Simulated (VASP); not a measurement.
# TmAu (Pm-3m) in VASP: a series of runs

Runs on TmAu. Level: PBEsol. Tasks: single point.

All numbers are computed with VASP 6.6.1; they aren't measurements. Logs are shortened: lines on timing, memory, paths and dates and some standing lists are left out, and cuts for length are marked.

**1. The cell of the first run**

The structure is cubic, space group Pm-3m (No. 221). The conventional cell has a = 3.516 Å, b = 3.516 Å, c = 3.516 Å, α = 90.00°, β = 90.00°, γ = 90.00°. Within 4.0 Å of Tm (site symmetry m-3m) lie 8 Au at 3.04 Å and 6 Tm at 3.52 Å. Within 4.0 Å of Au (site symmetry m-3m) lie 8 Tm at 3.04 Å and 6 Au at 3.52 Å.

**2. Single point, PBEsol, collinear spin, ferromagnetic start**

The input, INCAR:

```
PREC     = Accurate       # precision mode
ENCUT    = 520            # plane-wave cutoff, eV
EDIFF    = 1E-7           # SCF threshold, eV
ISMEAR   = -1             # smearing method
SIGMA    = 0.05           # smearing width, eV
LREAL    = False          # projectors in reciprocal space
LASPH    = True           # aspherical terms in the spheres
NELM     = 150            # most SCF steps
ALGO     = Normal         # electronic algorithm
ISIF     = 2              # what is computed and relaxed
LWAVE    = False          # write WAVECAR
LCHARG   = False          # write CHGCAR
ISPIN    = 2              # spin polarisation
MAGMOM   = 2 0            # initial moments
LORBIT   = 11             # projections on sites
LMAXMIX  = 6              # l up to which the mixer works
GGA      = PS             # functional
NBANDS   = 28             # bands
```

The input, KPOINTS:

```
regular mesh
0
Gamma
  9 9 9
```

The input, POSCAR:

```
TmAu
1.0
    3.5160000000      0.0000000000      0.0000000000
    0.0000000000      3.5160000000      0.0000000000
    0.0000000000      0.0000000000      3.5160000000
Tm Au
1 1
Direct
    0.5000000000      0.5000000000      0.5000000000
    0.0000000000      0.0000000000      0.0000000000
```

Potentials or basis: VASP PAW PBE potentials, release 64 (Tm, Au).

Started as:

```sh
$ cat potpaw_PBE.64/Tm/POTCAR potpaw_PBE.64/Au/POTCAR > POTCAR
$ mpirun -np 1 vasp_std > vasp.out
```

OUTCAR:

```text
PREC = Accurate
   ENCUT = 520
   EDIFF = 1E-7
   ISMEAR = -1
   LREAL = False
   LASPH = True
   NELM = 150
   ISIF = 2
   ISPIN = 2
   LORBIT = 11
   GGA = PS

 ion  position               nearest neighbor table
   1  0.500  0.500  0.500-   2 3.04   2 3.04   2 3.04   2 3.04   2 3.04   2 3.04   2 3.04   2 3.04

   2  0.000  0.000  0.000-   1 3.04   1 3.04   1 3.04   1 3.04   1 3.04   1 3.04   1 3.04   1 3.04

  LATTYP: Found a simple cubic cell.
 ALAT       =     3.5160000000

  Lattice vectors:

 A1 = (   3.5160000000,   0.0000000000,   0.0000000000)
 A2 = (   0.0000000000,   3.5160000000,   0.0000000000)
 A3 = (   0.0000000000,   0.0000000000,   3.5160000000)

Analysis of symmetry for initial positions (statically):
=====================================================================
 Subroutine PRICEL returns:
 Original cell was already a primitive cell.

 Routine SETGRP: Setting up the symmetry group for a
 simple cubic supercell.

 Subroutine GETGRP returns: Found 48 space group operations
 (whereof 48 operations were pure point group operations)
 out of a pool of 48 trial point group operations.

The static configuration has the point symmetry O_h .

Analysis of symmetry for dynamics (positions and initial velocities):
=====================================================================
 Subroutine PRICEL returns:
 Original cell was already a primitive cell.

 Routine SETGRP: Setting up the symmetry group for a
 simple cubic supercell.

 Subroutine GETGRP returns: Found 48 space group operations
 (whereof 48 operations were pure point group operations)
 out of a pool of 48 trial point group operations.

The dynamic configuration has the point symmetry O_h .

Analysis of structural, dynamic, and magnetic symmetry:
=====================================================================
 Subroutine PRICEL returns:
 Original cell was already a primitive cell.

 Routine SETGRP: Setting up the symmetry group for a
 simple cubic supercell.

 Subroutine GETGRP returns: Found 48 space group operations
 (whereof 48 operations were pure point group operations)
 out of a pool of 48 trial point group operations.

The overall configuration has the point symmetry O_h .

 Subroutine INISYM returns: Found 48 space group operations
 (whereof 48 operations are pure point group operations),
 and found     1 'primitive' translations

----------------------------------------------------------------------------------------

                                     Primitive cell

  volume of cell :      43.4657

  direct lattice vectors                    reciprocal lattice vectors
     3.516000000  0.000000000  0.000000000     0.284414107  0.000000000  0.000000000
     0.000000000  3.516000000  0.000000000     0.000000000  0.284414107  0.000000000
     0.000000000  0.000000000  3.516000000     0.000000000  0.000000000  0.284414107

  length of vectors
     3.516000000  3.516000000  3.516000000     0.284414107  0.284414107  0.284414107

  position of ions in fractional coordinates (direct lattice)
     0.500000000  0.500000000  0.500000000
     0.000000000  0.000000000  0.000000000

  ion indices of the primitive-cell ions
   primitive index   ion index
                 1           1
                 2           2

----------------------------------------------------------------------------------------

 KPOINTS: regular mesh

Automatic generation of k-mesh.
 Grid dimensions read from file:
 generate k-points for:    9    9    9

 Generating k-lattice:

  Cartesian coordinates                     Fractional coordinates (reciprocal lattice)
     0.031601567  0.000000000  0.000000000     0.111111111  0.000000000  0.000000000
     0.000000000  0.031601567  0.000000000     0.000000000  0.111111111  0.000000000
     0.000000000  0.000000000  0.031601567     0.000000000  0.000000000  0.111111111

  Length of vectors
     0.031601567  0.031601567  0.031601567

  Shift w.r.t. Gamma in fractional coordinates (k-lattice)
     0.000000000  0.000000000  0.000000000

 Subroutine IBZKPT returns following result:
 ===========================================

 Found     35 irreducible k-points:

 Following reciprocal coordinates:
            Coordinates               Weight
  0.000000  0.000000  0.000000      1.000000
  0.111111  0.000000  0.000000      6.000000
  0.222222  0.000000  0.000000      6.000000
  0.333333  0.000000  0.000000      6.000000
  0.444444  0.000000  0.000000      6.000000
  0.111111  0.111111  0.000000     12.000000
[... 16 lines left out ...]
  0.333333  0.333333  0.111111     24.000000
  0.444444  0.333333  0.111111     48.000000
 [... further k-points ...]
   k-points           NKPTS =     35   k-points in BZ     NKDIM =     35   number of bands    NBANDS=     28
   number of dos      NEDOS =    301   number of ions     NIONS =      2
   total plane-waves  NPLWV =  21952
   dimension x,y,z NGX =    28 NGY =   28 NGZ =   28
   dimension x,y,z NGXF=    56 NGYF=   56 NGZF=   56
   ions per type =               1   1
   NGX,Y,Z   is equivalent  to a cutoff of  13.24, 13.24, 13.24 a.u.
   NGXF,Y,Z  is equivalent  to a cutoff of  26.48, 26.48, 26.48 a.u.
 SYSTEM =  unknown system
   PREC   = accura    normal or accurate (medium, high low for compatibility)
   ISTART =      0    job   : 0-new  1-cont  2-samecut
   ICHARG =      2    charge: 1-file 2-atom 10-const
   ISPIN  =      2    spin polarized calculation?
   LNONCOLLINEAR =      F non collinear calculations
   LSORBIT =      F    spin-orbit coupling
   LASPH  =      T    aspherical Exc in radial PAW
   ENCUT  =  520.0 eV  38.22 Ry    6.18 a.u.   6.54  6.54  6.54*2*pi/ulx,y,z
   NELM   =    150;   NELMIN=  2; NELMDL= -5     # of ELM steps
   EDIFF  = 0.1E-06   stopping-criterion for ELM
   LREAL  =      F    real-space projection
   EDIFFG = 0.1E-05   stopping-criterion for IOM
   NSW    =      0    number of steps for IOM
   IBRION =     -1    ionic relax: 0-MD 1-quasi-New 2-CG
   NFREE  =      0    steps in history (QN), initial steepest desc. (CG)
   ISIF   =      2    stress and relaxation
   ISYM   =      2    0-nonsym 1-usesym 2-fastsym
   POTIM  = 0.5000    time-step for ionic-motion
   TEBEG  =    0.0;   TEEND  =   0.0 temperature during run
   PSTRESS=    0.0 pullay stress
   NELECT =      34.0000    total number of electrons
   NUPDOWN=      -1.0000    fix difference up-down
   EMIN   =  10.00;   EMAX   =-10.00  energy-range for DOS
   EFERMI =   0.00;   METHOD = LEGACY
   ISMEAR =    -1;   SIGMA  =   0.05  broadening in eV -4-tet -1-fermi 0-gaus
   EFERMI_NEDOS =   21; number of points for ismear=-14 and -15
   IALGO  =     38    algorithm
   IMIX   =      4    mixing-type and parameters
     AMIX     =   0.40;   BMIX     =  1.00
     AMIX_MAG =   1.60;   BMIX_MAG =  1.00
  volume/ion in A,a.u.               =      21.73       146.66
  Fermi-wavevector in a.u.,A,eV,Ry     =   1.508408  2.850479 30.957279  2.275296
  Thomas-Fermi vector in A             =   2.618867
   LORBIT       =     11    0 simple, 1 ext, 2 COOP (PROOUT), +10 PAW based schemes
   GGA     = PS    functional components
   LHFCALC =     F    Hartree Fock is set to
   AEXX    =    0.0000 exact exchange contribution
   IVDW    =     0    specifies the selected vdW correction
   LEPSILON=     F    determine dielectric tensor
   LRPA    =     F    only Hartree local field effects (RPA)
 spin polarized calculation
  energy-cutoff  :      520.00
  volume of cell :       43.47
 maximum number of plane-waves:      1189
 NGX is ok and might be reduce to    28
   NGX = 13   NGY = 13   NGZ = 13

 number of electron      34.0000027 magnetization       1.3395189

 Free energy of the ion-electron system (eV)
  ---------------------------------------------------
  ext. energy  EPLUGINS =         0.00000000
  ---------------------------------------------------
  free energy    TOTEN  =       -10.00952196 eV

  energy without entropy =       -9.91932554  energy(sigma->0) =       -9.96442375

 E-fermi :   5.3993     XC(G=0): -11.7864

 val. band max:        5.3988766748   @ k =   0.4444   0.1111   0.0000
 cond. band min:       5.3998259735   @ k =   0.4444   0.2222   0.1111
 fundamental gap:      0.0009492987
 Fermi energy:         5.3992650849

 spin component 1

 k-point     1 :       0.0000    0.0000    0.0000
  band No.  band energies     occupation
      1     -44.9802      1.00000
      2     -18.0670      1.00000
      3     -18.0670      1.00000
      4     -18.0670      1.00000
      5      -2.4123      1.00000
      6      -0.2334      1.00000
[... 20 lines left out ...]
     27      19.6328      0.00000
     28      19.6328      0.00000

 k-point     2 :       0.1111    0.0000    0.0000
  band No.  band energies     occupation
      1     -44.9785      1.00000
      2     -18.1121      1.00000
      3     -18.0643      1.00000
      4     -18.0643      1.00000
      5      -2.1921      1.00000
      6      -0.1934      1.00000
[... 20 lines left out ...]
     27      19.0731      0.00000
     28      20.0376      0.00000

 k-point     3 :       0.2222    0.0000    0.0000
  band No.  band energies     occupation
      1     -44.9743      1.00000
      2     -18.2241      1.00000
      3     -18.0574      1.00000
      4     -18.0574      1.00000
      5      -1.5699      1.00000
      6      -0.0884      1.00000
[... 616 lines left out ...]
      3     -18.2908      1.00000
      4     -18.0637      1.00000
      5      -0.1980      1.00000
      6       0.1373      1.00000
[... 20 lines left out ...]
     27      18.4685      0.00000
     28      19.9415      0.00000

 k-point    24 :       0.4444    0.3333    0.1111
  band No.  band energies     occupation
      1     -44.9549      1.00000
      2     -18.3706      1.00000
      3     -18.2862      1.00000
      4     -18.0559      1.00000
      5      -0.1373      1.00000
      6      -0.0268      1.00000
[... 20 lines left out ...]
     27      17.9034      0.00000
     28      18.9772      0.00000

 [... further k-points ...]

 spin component 2

 k-point     1 :       0.0000    0.0000    0.0000
  band No.  band energies     occupation
      1     -44.4030      1.00000
      2     -17.6629      1.00000
      3     -17.6629      1.00000
      4     -17.6629      1.00000
      5      -2.3932      1.00000
      6      -0.2355      1.00000
[... 20 lines left out ...]
     27      19.6980      0.00000
     28      19.6980      0.00000

 k-point     2 :       0.1111    0.0000    0.0000
  band No.  band energies     occupation
      1     -44.4012      1.00000
      2     -17.7104      1.00000
      3     -17.6601      1.00000
      4     -17.6601      1.00000
      5      -2.1713      1.00000
      6      -0.1947      1.00000
[... 20 lines left out ...]
     27      19.1288      0.00000
     28      20.1056      0.00000

 k-point     3 :       0.2222    0.0000    0.0000
  band No.  band energies     occupation
      1     -44.3967      1.00000
      2     -17.8281      1.00000
      3     -17.6530      1.00000
      4     -17.6530      1.00000
      5      -1.5451      1.00000
      6      -0.0876      1.00000
[... 616 lines left out ...]
      3     -17.8972      1.00000
      4     -17.6595      1.00000
      5      -0.1866      1.00000
      6       0.1425      1.00000
[... 20 lines left out ...]
     27      18.5478      0.00000
     28      20.0348      0.00000

 k-point    24 :       0.4444    0.3333    0.1111
  band No.  band energies     occupation
      1     -44.3763      1.00000
      2     -17.9808      1.00000
      3     -17.8924      1.00000
      4     -17.6513      1.00000
      5      -0.1299      1.00000
      6      -0.0206      1.00000
[... 20 lines left out ...]
     27      17.9784      0.00000
     28      19.0784      0.00000

 [... further k-points ...]

------------------------ aborting loop because EDIFF is reached ----------------------------------------

  FORCE on cell =-STRESS in cart. coord.  units (eV):
  Direction    XX          YY          ZZ          XY          YZ          ZX
  --------------------------------------------------------------------------------------
  -------------------------------------------------------------------------------------
  Total        0.3171255      0.3171255      0.3171255      0.0000000      0.0000000      0.0000000
  in kB       11.6894772     11.6894772     11.6894772      0.0000000      0.0000000      0.0000000
  external PRESSURE =      11.6894772 kB  Pullay stress =       0.0000000 kB

 VOLUME and BASIS-vectors are now :
 -----------------------------------------------------------------------------
  energy-cutoff  :      520.00
  volume of cell :       43.47
      direct lattice vectors                 reciprocal lattice vectors
     3.516000000  0.000000000  0.000000000     0.284414107  0.000000000  0.000000000
     0.000000000  3.516000000  0.000000000     0.000000000  0.284414107  0.000000000
     0.000000000  0.000000000  3.516000000     0.000000000  0.000000000  0.284414107

 POSITION                                       TOTAL-FORCE (eV/Angst)
 -----------------------------------------------------------------------------------
      1.75800      1.75800      1.75800         0.000000      0.000000      0.000000
      0.00000      0.00000      0.00000         0.000000      0.000000      0.000000
 -----------------------------------------------------------------------------------
    total drift:                                0.000000      0.000000      0.000000

  FREE ENERGIE OF THE ION-ELECTRON SYSTEM (eV)
  ---------------------------------------------------
  free  energy   TOTEN  =       -10.0095219613 eV

  energy  without entropy=       -9.9193255408  energy(sigma->0) =       -9.96442375

 total charge

# of ion       s       p       d       f       tot
--------------------------------------------------
    1        2.164   5.994   0.416  12.484  21.058
    2        0.774   0.324   8.642   0.000   9.740
--------------------------------------------------
tot          2.939   6.318   9.058  12.484  30.798

 magnetization (x)

# of ion       s       p       d       f       tot
--------------------------------------------------
    1        0.004  -0.014   0.006   1.340   1.336
    2       -0.002  -0.002  -0.004   0.000  -0.008
--------------------------------------------------
tot          0.003  -0.016   0.002   1.340   1.328
```

It took 5.1 min on 1 thread of AMD EPYC 7R43 (Zen 3), shared host; peak memory 0.2 GiB.

Results:

```yaml
Free_energy: -10.0095 eV
Pressure: 1.2 GPa
Net_moment: 1.34 μB per cell
Site_moments: Tm +1.34; Au -0.01 μB
Valence_electrons_inside_the_program's_atomic_spheres: Tm 21.06; Au 9.74
```

Levels at points of the mesh, in eV from the Fermi level:
Spin up:
| k point | band 13 | band 14 | band 15 | band 16 | band 17 | band 18 | band 19 | band 20 | band 21 | band 22 |
| --- | --- | --- | --- | --- | --- | --- | --- | --- | --- | --- |
| (0.00, 0.00, 0.00) | -1.53 | -1.11 | -1.11 | -1.11 | -1.11 | 2.06 | 2.06 | 6.44 | 6.44 | 6.44 |
Spin down:
```csv
k point,band 15,band 16,band 17,band 18,band 19,band 20
"(0.00, 0.00, 0.00)",-0.07,-0.07,-0.07,2.12,2.12,6.49
```

Caveat: the magnetic or orbital state may not be the lowest; the PAW data sets were made with another functional, which shifts forces and pressure a little; spin-orbit coupling is left out, which moves the levels of the heavy elements; semilocal functionals describe open f shells poorly, which spoils levels, moments and volumes.

[end of part 1 of 2]
